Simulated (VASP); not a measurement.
# Cs2KScI6 (Fm-3m) in VASP: single point with r2SCAN+D4

Aim: the single point of Cs2KScI6 with r2SCAN+D4.

Program: VASP 6.6.1. These are calculated values, not measurements. Logs are shortened: lines on timing, memory, paths and dates and some standing lists are left out, and cuts for length are marked.

### 1 The cell of the first run

The structure is cubic, space group Fm-3m (No. 225). Conventional cell: a = 12.588 Å, b = 12.588 Å, c = 12.588 Å, α = 90.00°, β = 90.00°, γ = 90.00°. Within 4.5 Å of K (site symmetry m-3m) lie 6 I at 3.40 Å. Cs (site symmetry -43m) has 12 I at 4.46 Å and 4 K at 5.45 Å and 4 Sc at 5.45 Å within 5.8 Å. Within 3.8 Å of Sc (site symmetry m-3m) lie 6 I at 2.90 Å. Within 3.8 Å of I (site symmetry 4mm) lie 1 Sc at 2.90 Å and 1 K at 3.40 Å.

### 2 Single point, r2SCAN+D4

File POSCAR:

```
Cs2KScI6
1.0
    0.0000000000      6.2938040000      6.2938040000
    6.2938040000      0.0000000000      6.2938040000
    6.2938040000      6.2938040000      0.0000000000
K Cs Sc I
1 2 1 6
Direct
    0.5000000000      0.5000000000      0.5000000000
    0.7500000000      0.7500000000      0.7500000000
    0.2500000000      0.2500000000      0.2500000000
    0.0000000000      0.0000000000      0.0000000000
    0.7699680000      0.2300320000      0.2300320000
    0.2300320000      0.2300320000      0.7699680000
    0.2300320000      0.7699680000      0.7699680000
    0.2300320000      0.7699680000      0.2300320000
    0.7699680000      0.2300320000      0.7699680000
    0.7699680000      0.7699680000      0.2300320000
```

File INCAR.step1:

```
SYSTEM = Cs2KScI6
PREC = Accurate
ENCUT = 520
ISMEAR = 0
SIGMA = 0.01
LREAL = .FALSE.
LASPH = .TRUE.
NELM = 80
NBANDS = 51
GGA = PE
ALGO = Normal
EDIFF = 1E-4
LWAVE = .TRUE.
LCHARG = .FALSE.
```

File INCAR.step2:

```
SYSTEM = Cs2KScI6
PREC = Accurate
ENCUT = 520
EDIFF = 1E-6
ISMEAR = 0
SIGMA = 0.01
LREAL = .FALSE.
LASPH = .TRUE.
NELM = 80
ALGO = Normal
ISIF = 2
LWAVE = .FALSE.
LCHARG = .TRUE.
METAGGA = R2SCAN
LMIXTAU = .TRUE.
IVDW = 13
VDW_S6 = 1.0
VDW_S8 = 0.6018749
VDW_A1 = 0.51559235
VDW_A2 = 5.77342911
LELF = .TRUE.
LVHAR = .TRUE.
NBANDS = 51
ISTART = 1
```

File KPOINTS:

```
regular mesh
0
G
  3 3 3
  0 0 0
```

Potentials or basis: VASP PAW PBE potentials, release 64 (K_sv, Cs_sv, Sc_sv, I).

Launch:

```
$ cat potpaw_PBE.64/K_sv/POTCAR potpaw_PBE.64/Cs_sv/POTCAR potpaw_PBE.64/Sc_sv/POTCAR potpaw_PBE.64/I/POTCAR > POTCAR
$ cp INCAR.step1 INCAR
$ mpirun -np 1 vasp_std > vasp.out
$ cp INCAR.step2 INCAR
$ mpirun -np 1 vasp_std > vasp.out
```

OUTCAR:

```text
SYSTEM = Cs2KScI6
   PREC = Accurate
   ENCUT = 520
   EDIFF = 1E-6
   ISMEAR = 0
   LREAL = .FALSE.
   LASPH = .TRUE.
   NELM = 80
   ISIF = 2
   METAGGA = R2SCAN
   IVDW = 13
   ISTART = 1

 ion  position               nearest neighbor table
   1  0.500  0.500  0.500-   5 3.40   6 3.40   7 3.40   8 3.40   9 3.40  10 3.40
   2  0.750  0.750  0.750-
   3  0.250  0.250  0.250-
   4  0.000  0.000  0.000-   5 2.90   6 2.90   7 2.90   8 2.90   9 2.90  10 2.90
   5  0.770  0.230  0.230-   4 2.90   1 3.40
   6  0.230  0.230  0.770-   4 2.90   1 3.40
   7  0.230  0.770  0.770-   4 2.90   1 3.40
   8  0.230  0.770  0.230-   4 2.90   1 3.40
   9  0.770  0.230  0.770-   4 2.90   1 3.40
  10  0.770  0.770  0.230-   4 2.90   1 3.40

  LATTYP: Found a face centered cubic cell.
 ALAT       =    12.5876080000

  Lattice vectors:

 A1 = (   0.0000000000,   6.2938040000,   6.2938040000)
 A2 = (   6.2938040000,   0.0000000000,   6.2938040000)
 A3 = (   6.2938040000,   6.2938040000,   0.0000000000)

Analysis of symmetry for initial positions (statically):
=====================================================================
 Subroutine PRICEL returns:
 Original cell was already a primitive cell.

 Routine SETGRP: Setting up the symmetry group for a
 face centered cubic supercell.

 Subroutine GETGRP returns: Found 48 space group operations
 (whereof 48 operations were pure point group operations)
 out of a pool of 48 trial point group operations.

The static configuration has the point symmetry O_h .

Analysis of symmetry for dynamics (positions and initial velocities):
=====================================================================
 Subroutine PRICEL returns:
 Original cell was already a primitive cell.

 Routine SETGRP: Setting up the symmetry group for a
 face centered cubic supercell.

 Subroutine GETGRP returns: Found 48 space group operations
 (whereof 48 operations were pure point group operations)
 out of a pool of 48 trial point group operations.

The dynamic configuration has the point symmetry O_h .

 Subroutine INISYM returns: Found 48 space group operations
 (whereof 48 operations are pure point group operations),
 and found     1 'primitive' translations

----------------------------------------------------------------------------------------
[... 94 lines left out ...]
   ISIF   =      2    stress and relaxation
   ISYM   =      2    0-nonsym 1-usesym 2-fastsym
   POTIM  = 0.5000    time-step for ionic-motion
   TEBEG  =    0.0;   TEEND  =   0.0 temperature during run
   PSTRESS=    0.0 pullay stress
   NELECT =      80.0000    total number of electrons
   NUPDOWN=      -1.0000    fix difference up-down
   EMIN   =  10.00;   EMAX   =-10.00  energy-range for DOS
   EFERMI =   0.00;   METHOD = LEGACY
   ISMEAR =     0;   SIGMA  =   0.01  broadening in eV -4-tet -1-fermi 0-gaus
   EFERMI_NEDOS =   21; number of points for ismear=-14 and -15
   IALGO  =     38    algorithm
   IMIX   =      4    mixing-type and parameters
     AMIX     =   0.40;   BMIX     =  1.00
     AMIX_MAG =   1.60;   BMIX_MAG =  1.00
  volume/ion in A,a.u.               =      49.86       336.49
  Fermi-wavevector in a.u.,A,eV,Ry     =   0.889573  1.681049 10.766837  0.791340
  Thomas-Fermi vector in A             =   2.011151
   LORBIT       =      0    0 simple, 1 ext, 2 COOP (PROOUT), +10 PAW based schemes
   METAGGA = R2SCAN    functional components
   LHFCALC =     F    Hartree Fock is set to
   AEXX    =    0.0000 exact exchange contribution
   IVDW    =    13    specifies the selected vdW correction
   LEPSILON=     F    determine dielectric tensor
   LRPA    =     F    only Hartree local field effects (RPA)
 non-spin polarized calculation
 Gauss-broadening in eV      SIGMA  =   0.01
  energy-cutoff  :      520.00
  volume of cell :      498.62
 maximum number of plane-waves:     13449
 NGX is ok and might be reduce to    70
   NGX = 33   NGY = 33   NGZ = 33

 number of electron      80.0000003 magnetization

 Free energy of the ion-electron system (eV)
  ---------------------------------------------------
  ext. energy  EPLUGINS =         0.00000000
  ---------------------------------------------------
  free energy    TOTEN  =      -231.11823057 eV

  energy without entropy =     -231.11823057  energy(sigma->0) =     -231.11823057

 E-fermi :   0.1719     XC(G=0):  -7.4789

 val. band max:        0.0629975196   @ k =   0.0000   0.0000   0.0000
 cond. band min:       2.8063691564   @ k =   0.3333   0.3333   0.0000
 fundamental gap:      2.7433716369
 Fermi energy:         0.1718758380

 k-point     1 :       0.0000    0.0000    0.0000
  band No.  band energies     occupation
      1     -51.5187      2.00000
      2     -30.1967      2.00000
      3     -29.1278      2.00000
      4     -29.1278      2.00000
      5     -29.1278      2.00000
      6     -21.2811      2.00000
[... 205 lines left out ...]
     50       6.5169      0.00000
     51       6.5878      0.00000

------------------------ aborting loop because EDIFF is reached ----------------------------------------

  DFT-D4 for vdW energy calculation

  Edisp (eV):   -0.71665

  FORCE on cell =-STRESS in cart. coord.  units (eV):
  Direction    XX          YY          ZZ          XY          YZ          ZX
  --------------------------------------------------------------------------------------
  -------------------------------------------------------------------------------------
  Total      -1.89853    -1.89853    -1.89853    -0.00000     0.00000    -0.00000
  in kB      -6.10041    -6.10041    -6.10041    -0.00000     0.00000    -0.00000
  external pressure =       -6.10 kB  Pullay stress =        0.00 kB

 VOLUME and BASIS-vectors are now :
 -----------------------------------------------------------------------------
  energy-cutoff  :      520.00
  volume of cell :      498.62
      direct lattice vectors                 reciprocal lattice vectors
     0.000000000  6.293804000  6.293804000    -0.079443211  0.079443211  0.079443211
     6.293804000  0.000000000  6.293804000     0.079443211 -0.079443211  0.079443211
     6.293804000  6.293804000  0.000000000     0.079443211  0.079443211 -0.079443211

 POSITION                                       TOTAL-FORCE (eV/Angst)
 -----------------------------------------------------------------------------------
      6.29380      6.29380      6.29380        -0.000000     -0.000000     -0.000000
      9.44071      9.44071      9.44071         0.000000     -0.000000     -0.000000
      3.14690      3.14690      3.14690        -0.000000     -0.000000     -0.000000
      0.00000      0.00000      0.00000        -0.000000     -0.000000     -0.000000
      2.89555      6.29380      6.29380         0.043832     -0.000000      0.000000
      6.29380      6.29380      2.89555        -0.000000     -0.000000      0.043832
      9.69206      6.29380      6.29380        -0.043832     -0.000000      0.000000
      6.29380      2.89555      6.29380        -0.000000      0.043832      0.000000
      6.29380      9.69206      6.29380        -0.000000     -0.043832      0.000000
      6.29380      6.29380      9.69206        -0.000000     -0.000000     -0.043832
 -----------------------------------------------------------------------------------
    total drift:                                0.000000      0.000000      0.000000

  FREE ENERGIE OF THE ION-ELECTRON SYSTEM (eV)
  ---------------------------------------------------
  free  energy   TOTEN  =      -231.8348767845 eV

  energy  without entropy=     -231.8348767845  energy(sigma->0) =     -231.83487678
```

OUTCAR.step1:

```text
SYSTEM = Cs2KScI6
   PREC = Accurate
   ENCUT = 520
   ISMEAR = 0
   LREAL = .FALSE.
   LASPH = .TRUE.
   NELM = 80
[... 445 lines left out ...]
      6.29380      2.89555      6.29380        -0.000000      0.016076      0.000000
      6.29380      9.69206      6.29380        -0.000000     -0.016076      0.000000
      6.29380      6.29380      9.69206        -0.000000     -0.000000     -0.016076
 -----------------------------------------------------------------------------------
    total drift:                                0.000000      0.000000      0.000000

  FREE ENERGIE OF THE ION-ELECTRON SYSTEM (eV)
  ---------------------------------------------------
  free  energy   TOTEN  =       -32.4023788464 eV

  energy  without entropy=      -32.4023788464  energy(sigma->0) =      -32.40237885
```

Run time: 12 min. Hardware: 1 thread of Intel Xeon Platinum 8259CL at 2.50GHz (Skylake/Cascade Lake), shared host; peak memory 0.83 GiB.

Results:

```yaml
Free_energy: -231.8349 eV
Pressure: -0.6 GPa
Largest_force: 0.044 eV/Å
Band_gap_on_the_k_mesh: 2.74 eV (least direct gap 2.75 eV)
Dispersion_energy_per_atom: -0.072 eV
```

Forces on the atoms (eV/Å):
```
K    0.000  0.000  0.000
Cs   0.000  0.000  0.000
Cs   0.000  0.000  0.000
Sc   0.000  0.000  0.000
I    0.044  0.000  0.000
I    0.000  0.000  0.044
I   -0.044  0.000  0.000
I    0.000  0.044  0.000
I    0.000 -0.044  0.000
I    0.000  0.000 -0.044
```

Caveat: the PAW data sets were made with another functional, which shifts forces and pressure a little; spin-orbit coupling is left out, which moves the levels of the heavy elements; an odd mesh through Γ misses points on the zone boundary, where band edges can lie.
